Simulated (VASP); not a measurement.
## HgS (Cinnabar): what moves the LDA gap besides the functional

Aim: test what besides the functional moves the gap of HgS (Cinnabar). The starting structure is a measured crystal structure from the Crystallography Open Database. Cell and atoms stay as given unless a step says otherwise.

Method: Kohn-Sham DFT with plane waves and PAW; LDA, in VASP 6.6.1.

## Step 1: Set-up

It takes space group P3_221 (No. 154, trigonal). Conventional cell: a = 4.145 Å, b = 4.145 Å, c = 9.496 Å, α = 90.00°, β = 90.00°, γ = 120.00°. Nearest to Hg lie 2 S at 2.37 Å. Nearest to S lie 2 Hg at 2.37 Å. Farther neighbours and most contacts between anions are not listed.

Coordinates:

```
Hg S
1.0
     4.14500    0.00000    0.00000
    -2.07250    3.58968    0.00000
     0.00000    0.00000    9.49600
Hg S
3 3
Cartesian
  0.5807 1.0058 0.0000
  -1.4918 2.5838 3.1653
  2.9836 0.0000 6.3307
  1.0593 1.8347 4.7480
  -1.0132 1.7550 7.9133
  2.0265 0.0000 1.5827
```

## Step 2: Reference bands

File INCAR:

```
SYSTEM = HgS
PREC = Accurate
ENCUT = 350
EDIFF = 1E-06
NELM = 100
ISMEAR = 0
SIGMA = 0.03
LREAL = .FALSE.
ALGO = Normal
GGA = CA
NBANDS = 43
LORBIT = 11
LWAVE = .FALSE.
LCHARG = .FALSE.
KPAR = 4
```

File POSCAR:

```
HgS
1.0
    4.1450000000      0.0000000000      0.0000000000
   -2.0725000000      3.5896752987      0.0000000000
    0.0000000000      0.0000000000      9.4960000000
Hg S
3 3
Direct
    0.2802000000      0.2802000000      0.0000000000
    0.0000000000      0.7198000000      0.3333333333
    0.7198000000      0.0000000000      0.6666666667
    0.5111000000      0.5111000000      0.5000000000
    0.0000000000      0.4889000000      0.8333333333
    0.4889000000      0.0000000000      0.1666666667
```

File KPOINTS:

```
Automatic mesh
0
Gamma
6 6 4
0 0 0
```

File KPOINTS_OPT:

```
Line mode
8
Line-mode
Reciprocal
  0.00000000   0.00000000   0.00000000 GAMMA
  0.50000000   0.00000000   0.00000000 M

  0.50000000   0.00000000   0.00000000 M
  0.33333333   0.33333333   0.00000000 K

  0.33333333   0.33333333   0.00000000 K
  0.00000000   0.00000000   0.00000000 GAMMA

  0.00000000   0.00000000   0.00000000 GAMMA
  0.00000000   0.00000000   0.50000000 A

  0.00000000   0.00000000   0.50000000 A
  0.50000000   0.00000000   0.50000000 L

  0.50000000   0.00000000   0.50000000 L
  0.33333333   0.33333333   0.50000000 H

  0.33333333   0.33333333   0.50000000 H
  0.00000000   0.00000000   0.50000000 A

  0.50000000   0.00000000   0.50000000 L
  0.50000000   0.00000000   0.00000000 M

  0.33333333   0.33333333   0.00000000 K
  0.33333333   0.33333333   0.50000000 H
```

PAW data sets: Hg and S (LDA family, release 64).

Run with:

```console
$ mpirun -np 4 vasp_std
```

Output:

```text
[banner, memory and clock lines left out]
running    4 mpi-ranks, on    1 nodes
 distrk:  each k-point on    1 cores,    4 groups
 distr:  one band on    1 cores,    1 groups

 POSCAR found type information on POSCAR HgS
 POSCAR found :  2 types and       6 ions
 LDA part: xc-table for (Slater(with rela. corr.)+CA(PZ))
 , standard interpolation
 POSCAR, INCAR and KPOINTS ok, starting setup
 FFT: planning ... GRIDC
 FFT: planning ... GRID_SOFT
 FFT: planning ... GRID
 WAVECAR not read
 entering main loop
       N       E                     dE             d eps       ncg     rms          rms(c)
DAV:   1     0.309597118994E+03    0.30960E+03   -0.20275E+04  2064   0.847E+02
DAV:   2    -0.294011569671E+01   -0.31254E+03   -0.29769E+03  2316   0.256E+02
DAV:   3    -0.192873606386E+02   -0.16347E+02   -0.16223E+02  2445   0.589E+01
DAV:   4    -0.194344538057E+02   -0.14709E+00   -0.14699E+00  2424   0.563E+00
DAV:   5    -0.194365531665E+02   -0.20994E-02   -0.20992E-02  2441   0.669E-01    0.176E+01
DAV:   6    -0.178379669209E+02    0.15986E+01   -0.26608E+00  2743   0.152E+01    0.135E+01
DAV:   7    -0.178070686869E+02    0.30898E-01   -0.10284E+00  2360   0.406E+00    0.472E+00
DAV:   8    -0.177843745813E+02    0.22694E-01   -0.11627E-01  2343   0.250E+00    0.641E-01
DAV:   9    -0.177828405473E+02    0.15340E-02   -0.13719E-02  2392   0.100E+00    0.186E-01
DAV:  10    -0.177827699499E+02    0.70597E-04   -0.62006E-04  2376   0.142E-01    0.145E-01
DAV:  11    -0.177827301570E+02    0.39793E-04   -0.35813E-04  2360   0.124E-01    0.418E-02
DAV:  12    -0.177827270972E+02    0.30599E-05   -0.51562E-05  2355   0.343E-02    0.352E-02
DAV:  13    -0.177827263268E+02    0.77040E-06   -0.16269E-06  1840   0.466E-03
   1 F= -.17782726E+02 E0= -.17782726E+02  d E =-.398699E-19
 Start KPOINTS_OPT (optional k-point list driver)
k-point batch [1-24\72]
       N       E                     dE             ncg
DAV:   1     0.331328442326E+04   -0.19001E+05     2064
DAV:   2    -0.419483137147E+04   -0.75081E+04     2331
DAV:   3    -0.457109326804E+04   -0.37626E+03     2453
DAV:   4    -0.457429173753E+04   -0.31985E+01     2464
DAV:   5    -0.457433434222E+04   -0.42605E-01     2443
DAV:   6    -0.457433514356E+04   -0.80134E-03     2496
DAV:   7    -0.457433516122E+04   -0.17653E-04     2249
DAV:   8    -0.457433516171E+04   -0.49789E-06     1856
[...]
k-point batch [49-72\72]
       N       E                     dE             ncg
DAV:   1     0.323463491315E+04   -0.24920E+05     2064
DAV:   2    -0.424809212724E+04   -0.74827E+04     2340
DAV:   3    -0.462141557689E+04   -0.37332E+03     2426
DAV:   4    -0.462453563607E+04   -0.31201E+01     2408
DAV:   5    -0.462457661462E+04   -0.40979E-01     2423
DAV:   6    -0.462457738677E+04   -0.77215E-03     2424
DAV:   7    -0.462457740369E+04   -0.16923E-04     2255
DAV:   8    -0.462457740417E+04   -0.48181E-06     1829
```

It took 56 s on 4 MPI ranks of Intel Xeon Platinum 8488C (Sapphire Rapids), shared host; peak memory 0.99 GiB; 3.7 min of CPU time.

The logs omit lines about the potential files and the build; timing stands in the text.

OUTCAR, selected parts (step 2):

```text
ion  position               nearest neighbor table
   1  0.280  0.280  0.000-   5 2.37   6 2.37   5 3.09   6 3.09   6 3.29   5 3.29   3 3.75   2 3.75

  LATTYP: Found a hexagonal cell.
 ALAT       =     4.1450000000
 C/A-ratio  =     2.2909529554

 Subroutine GETGRP returns: Found  6 space group operations
 (whereof  2 operations were pure point group operations)

The static configuration has the point symmetry C_2 .
 The point group associated with its full space group is D_3 .

 Found     24 irreducible k-points:

   k-points           NKPTS =     24   k-points in BZ     NKDIM =     24   number of bands    NBANDS=     43

   dimension x,y,z NGX =    28 NGY =   28 NGZ =   60
   dimension x,y,z NGXF=    56 NGYF=   56 NGZF=  120

   ENCUT  =  350.0 eV  25.72 Ry    5.07 a.u.   6.32  6.32 14.49*2*pi/ulx,y,z

   NELECT =      54.0000    total number of electrons

 k-points in reciprocal lattice and weights: Automatic mesh
   0.00000000  0.00000000  0.00000000       0.007
   0.16666667  0.00000000  0.00000000       0.042
   0.33333333  0.00000000  0.00000000       0.042
   0.50000000  0.00000000  0.00000000       0.021
   0.16666667  0.16666667  0.00000000       0.042
   0.33333333  0.16666667  0.00000000       0.083
   0.33333333  0.33333333  0.00000000       0.014
   0.00000000  0.00000000  0.25000000       0.014
   0.16666667  0.00000000  0.25000000       0.042
[...]
0.33333333  0.16666667  0.50000000       0.083
   0.33333333  0.33333333  0.50000000       0.014

 average (electrostatic) potential at core
       1 -40.9333       2 -40.9333       3 -40.9333       4 -89.3181       5 -89.3181
       6 -89.3181

 E-fermi :   2.3542

 k-point     1 :       0.0000    0.0000    0.0000
  band No.  band energies     occupation
    ...
     23       0.7375      2.00000
     24       0.7375      2.00000
     25       1.8359      2.00000
     26       2.1434      2.00000
     27       2.1434      2.00000
     28       3.4823      0.00000
     29       5.3500      0.00000
     30       5.3500      0.00000
     31       6.9537      0.00000
     32       6.9537      0.00000
    ...

 k-point     2 :       0.1667    0.0000    0.0000
  band No.  band energies     occupation
    ...
     23       0.6684      2.00000
     24       1.0363      2.00000
     25       1.3694      2.00000
     26       1.7742      2.00000
     27       2.0268      2.00000
     28       3.9753      0.00000
     29       5.5850      0.00000
     30       5.8907      0.00000
     31       6.2760      0.00000
     32       6.8254      0.00000
    ...

 k-point     3 :       0.3333    0.0000    0.0000
  band No.  band energies     occupation
    ...
     23      -0.1806      2.00000
     24       0.3618      2.00000
     25       0.8978      2.00000
     26       1.5074      2.00000
     27       1.7236      2.00000
     28       4.3602      0.00000
     29       5.0813      0.00000
     30       5.4922      0.00000
     31       5.7015      0.00000
     32       7.4816      0.00000
    ...

  Total       -1.2174656     -1.2174656     -1.2800273      0.0000000     -0.0000000      0.0000000
  in kB      -13.8053329    -13.8053329    -14.5147444      0.0000000     -0.0000000      0.0000000
  external PRESSURE =     -14.0418034 kB  Pullay stress =       0.0000000 kB

  energy-cutoff  :      350.00
  volume of cell :      141.29
      direct lattice vectors                 reciprocal lattice vectors
     4.145000000  0.000000000  0.000000000     0.241254524  0.139288364  0.000000000
    -2.072500000  3.589675299  0.000000000     0.000000000  0.278576728  0.000000000
     0.000000000  0.000000000  9.496000000     0.000000000  0.000000000  0.105307498

 POSITION                                       TOTAL-FORCE (eV/Angst)
 -----------------------------------------------------------------------------------
      0.58071      1.00583      0.00000         0.002203      0.003815     -0.000000
     -1.49179      2.58385      3.16533         0.002203     -0.003815     -0.000000
      2.98357      0.00000      6.33067        -0.004405     -0.000000      0.000000
      1.05925      1.83468      4.74800        -0.089827     -0.155585     -0.000000
     -1.01325      1.75499      7.91333        -0.089827      0.155585     -0.000000
      2.02649      0.00000      1.58267         0.179654     -0.000000      0.000000
 -----------------------------------------------------------------------------------
    total drift:                                0.000001      0.000000      0.000000

  FREE ENERGIE OF THE ION-ELECTRON SYSTEM (eV)
  ---------------------------------------------------
  free  energy   TOTEN  =       -17.7827263268 eV

  energy  without entropy=      -17.7827263268  energy(sigma->0) =      -17.78272633

 total charge
# of ion       s       p       d       tot
------------------------------------------
    1        0.791   0.370   9.344  10.506
    2        0.791   0.370   9.344  10.506
    3        0.791   0.370   9.344  10.506
    4        1.353   2.298   0.000   3.652
    5        1.353   2.298   0.000   3.652
    6        1.353   2.298   0.000   3.652
--------------------------------------------------
tot          6.434   8.005  28.033  42.472

[... 3 further parts left out ...]
```

Spin-orbit coupling is off here; with elements this heavy it can split and shift levels by tenths of an eV.

The reference gap is 1.308 eV.

## Step 3: Bands with cell and atoms relaxed by LDA

Against step 2 the input has another starting structure. The cell comes from a relaxation at this level, not shown (131.19 Å³).

INCAR is that of step 2.

File POSCAR:

```
HgS
1.0
    4.0354977582      0.0000000000      0.0000000000
   -2.0177488791      3.4948435755      0.0000000000
    0.0000000000      0.0000000000      9.3018997639
Hg S
3 3
Direct
    0.3199215221      0.3199215221      0.0000000000
    0.0000000000      0.6800784779      0.3333333333
    0.6800784779      0.0000000000      0.6666666667
    0.4772444126      0.4772444126      0.5000000000
    0.0000000000      0.5227555874      0.8333333333
    0.5227555874      0.0000000000      0.1666666667
```

KPOINTS is that of step 2.

KPOINTS_OPT is that of step 2.

Run with:

```console
$ mpirun -np 4 vasp_std
```

Output:

```text
[... set-up lines as in an earlier step ...]
 entering main loop
       N       E                     dE             d eps       ncg     rms          rms(c)
DAV:   1     0.318134772583E+03    0.31813E+03   -0.20377E+04  2064   0.855E+02
DAV:   2    -0.271630038025E+01   -0.32085E+03   -0.30496E+03  2311   0.261E+02
DAV:   3    -0.192159259940E+02   -0.16500E+02   -0.16359E+02  2464   0.600E+01
DAV:   4    -0.193633203531E+02   -0.14739E+00   -0.14725E+00  2392   0.567E+00
[...]
DAV:  11    -0.178583507316E+02    0.60419E-05   -0.35185E-04  2429   0.133E-01    0.532E-02
DAV:  12    -0.178583345252E+02    0.16206E-04   -0.57617E-05  2332   0.485E-02    0.263E-02
DAV:  13    -0.178583347033E+02   -0.17812E-06   -0.41062E-06  2144   0.720E-03
   1 F= -.17858335E+02 E0= -.17858335E+02  d E =-.145088E-17
 Start KPOINTS_OPT (optional k-point list driver)
k-point batch [1-24\72]
       N       E                     dE             ncg
DAV:   1     0.421413776349E+04   -0.18094E+05     2064
DAV:   2    -0.339206885013E+04   -0.76062E+04     2324
DAV:   3    -0.376920351384E+04   -0.37713E+03     2469
DAV:   4    -0.377230992308E+04   -0.31064E+01     2413
DAV:   5    -0.377234782661E+04   -0.37904E-01     2447
DAV:   6    -0.377234848721E+04   -0.66059E-03     2410
DAV:   7    -0.377234850076E+04   -0.13558E-04     2348
DAV:   8    -0.377234850112E+04   -0.35916E-06     1791
[...]
k-point batch [49-72\72]
       N       E                     dE             ncg
DAV:   1     0.408048482442E+04   -0.24982E+05     2064
DAV:   2    -0.346411088839E+04   -0.75446E+04     2338
DAV:   3    -0.382724713511E+04   -0.36314E+03     2432
DAV:   4    -0.383007674828E+04   -0.28296E+01     2360
DAV:   5    -0.383011163856E+04   -0.34890E-01     2447
DAV:   6    -0.383011224636E+04   -0.60780E-03     2408
DAV:   7    -0.383011225871E+04   -0.12347E-04     2282
DAV:   8    -0.383011225906E+04   -0.34815E-06     1792
```

Run time: 54 s. Hardware: 4 MPI ranks; peak memory 0.97 GiB.

OUTCAR, selected parts (step 3):

```text
  Total       -0.2967683     -0.2967683     -0.3041294      0.0000000      0.0000000      0.0000000
  in kB       -3.6243619     -3.6243619     -3.7142611      0.0000000      0.0000000      0.0000000
  external PRESSURE =      -3.6543283 kB  Pullay stress =       0.0000000 kB

 POSITION                                       TOTAL-FORCE (eV/Angst)
 -----------------------------------------------------------------------------------
      0.64552      1.11808      0.00000        -0.000602     -0.001043     -0.000000
     -1.37223      2.37677      3.10063        -0.000602      0.001043     -0.000000
      2.74446      0.00000      6.20127         0.001204      0.000000      0.000000
      0.96296      1.66789      4.65095         0.001630      0.002824     -0.000000
     -1.05479      1.82695      7.75158         0.001630     -0.002824     -0.000000
      2.10958      0.00000      1.55032        -0.003261     -0.000000     -0.000000
 -----------------------------------------------------------------------------------
    total drift:                                0.000000      0.000001     -0.000000

  FREE ENERGIE OF THE ION-ELECTRON SYSTEM (eV)
  ---------------------------------------------------
  free  energy   TOTEN  =       -17.8583347033 eV

  energy  without entropy=      -17.8583347033  energy(sigma->0) =      -17.85833470

[... 1 part as in an earlier step ...]

[... 2 further parts left out ...]
[key lines of the parts left out:]
E-fermi :   3.0965
```

With cell and atoms relaxed by LDA the gap is 0.882 eV, -0.426 eV from the reference.

## Step 4: Bands with no band path

Against step 2 the input has no band path (also changed: NBANDS).

INCAR, as its differences from that of step 3:

```diff
@@ -10,3 +10,3 @@
 GGA = CA
-NBANDS = 43
+NBANDS = 33
 LORBIT = 11
```

File POSCAR:

```
HgS
1.0
    4.1450000000      0.0000000000      0.0000000000
   -2.0725000000      3.5896752987      0.0000000000
    0.0000000000      0.0000000000      9.4960000000
Hg S
3 3
Direct
    0.2802000000      0.2802000000      0.0000000000
    0.0000000000      0.7198000000      0.3333333333
    0.7198000000      0.0000000000      0.6666666667
    0.5111000000      0.5111000000      0.5000000000
    0.0000000000      0.4889000000      0.8333333333
    0.4889000000      0.0000000000      0.1666666667
```

KPOINTS is that of step 3.

Run with:

```console
$ mpirun -np 4 vasp_std
```

Output:

```text
[... set-up lines as in an earlier step ...]
 entering main loop
       N       E                     dE             d eps       ncg     rms          rms(c)
DAV:   1     0.311971884136E+03    0.31197E+03   -0.20973E+04  1584   0.110E+03
DAV:   2    -0.118821577410E+01   -0.31316E+03   -0.30562E+03  1788   0.311E+02
DAV:   3    -0.192089225798E+02   -0.18021E+02   -0.17925E+02  1924   0.728E+01
DAV:   4    -0.194331692982E+02   -0.22425E+00   -0.22403E+00  1800   0.833E+00
[...]
DAV:  13    -0.177827258209E+02   -0.10536E-05   -0.72014E-06  1574   0.128E-02    0.230E-02
DAV:  14    -0.177827245481E+02    0.12728E-05   -0.10814E-06   848   0.946E-03    0.173E-02
DAV:  15    -0.177827236709E+02    0.87716E-06   -0.33304E-06  1225   0.104E-02
   1 F= -.17782724E+02 E0= -.17782724E+02  d E =-.159676E-11
```

The job ended after 20 s (4 MPI ranks; peak memory 0.78 GiB).

Parts of OUTCAR (step 4):

```text
  Total       -1.1853223     -1.1853223     -1.2501794     -0.0000000      0.0000000      0.0000000
  in kB      -13.4408463    -13.4408463    -14.1762878     -0.0000000      0.0000000      0.0000000
  external PRESSURE =     -13.6859935 kB  Pullay stress =       0.0000000 kB

 POSITION                                       TOTAL-FORCE (eV/Angst)
 -----------------------------------------------------------------------------------
      0.58071      1.00583      0.00000         0.002269      0.003930     -0.000000
     -1.49179      2.58385      3.16533         0.002269     -0.003930     -0.000000
      2.98357      0.00000      6.33067        -0.004538     -0.000000      0.000000
      1.05925      1.83468      4.74800        -0.090021     -0.155922     -0.000000
     -1.01325      1.75499      7.91333        -0.090021      0.155922     -0.000000
      2.02649      0.00000      1.58267         0.180043     -0.000000      0.000000
 -----------------------------------------------------------------------------------
    total drift:                                0.000000      0.000000      0.000000

  FREE ENERGIE OF THE ION-ELECTRON SYSTEM (eV)
  ---------------------------------------------------
  free  energy   TOTEN  =       -17.7827236709 eV

  energy  without entropy=      -17.7827236709  energy(sigma->0) =      -17.78272367

[... 1 part as in an earlier step ...]

[... 2 further parts left out ...]
[key lines of the parts left out:]
E-fermi :   2.3040
```

With no band path the gap is 1.308 eV, +0.000 eV from the reference, read on the mesh alone.

(Part 1 of 2 ends here.)

[Lines on the potential files, build, host, timing and source positions are cut from VASP's logs without a mark.]

[Logs are printed without paths, hosts, clocks, repeated set-up lines and the standing remarks that a program may print on its own settings, such as how far it seeks lower states.]

[Hosts, paths, dates, database ids (printed as entryN), source tags and the programs' standing remarks are cut or masked in the printed files.]
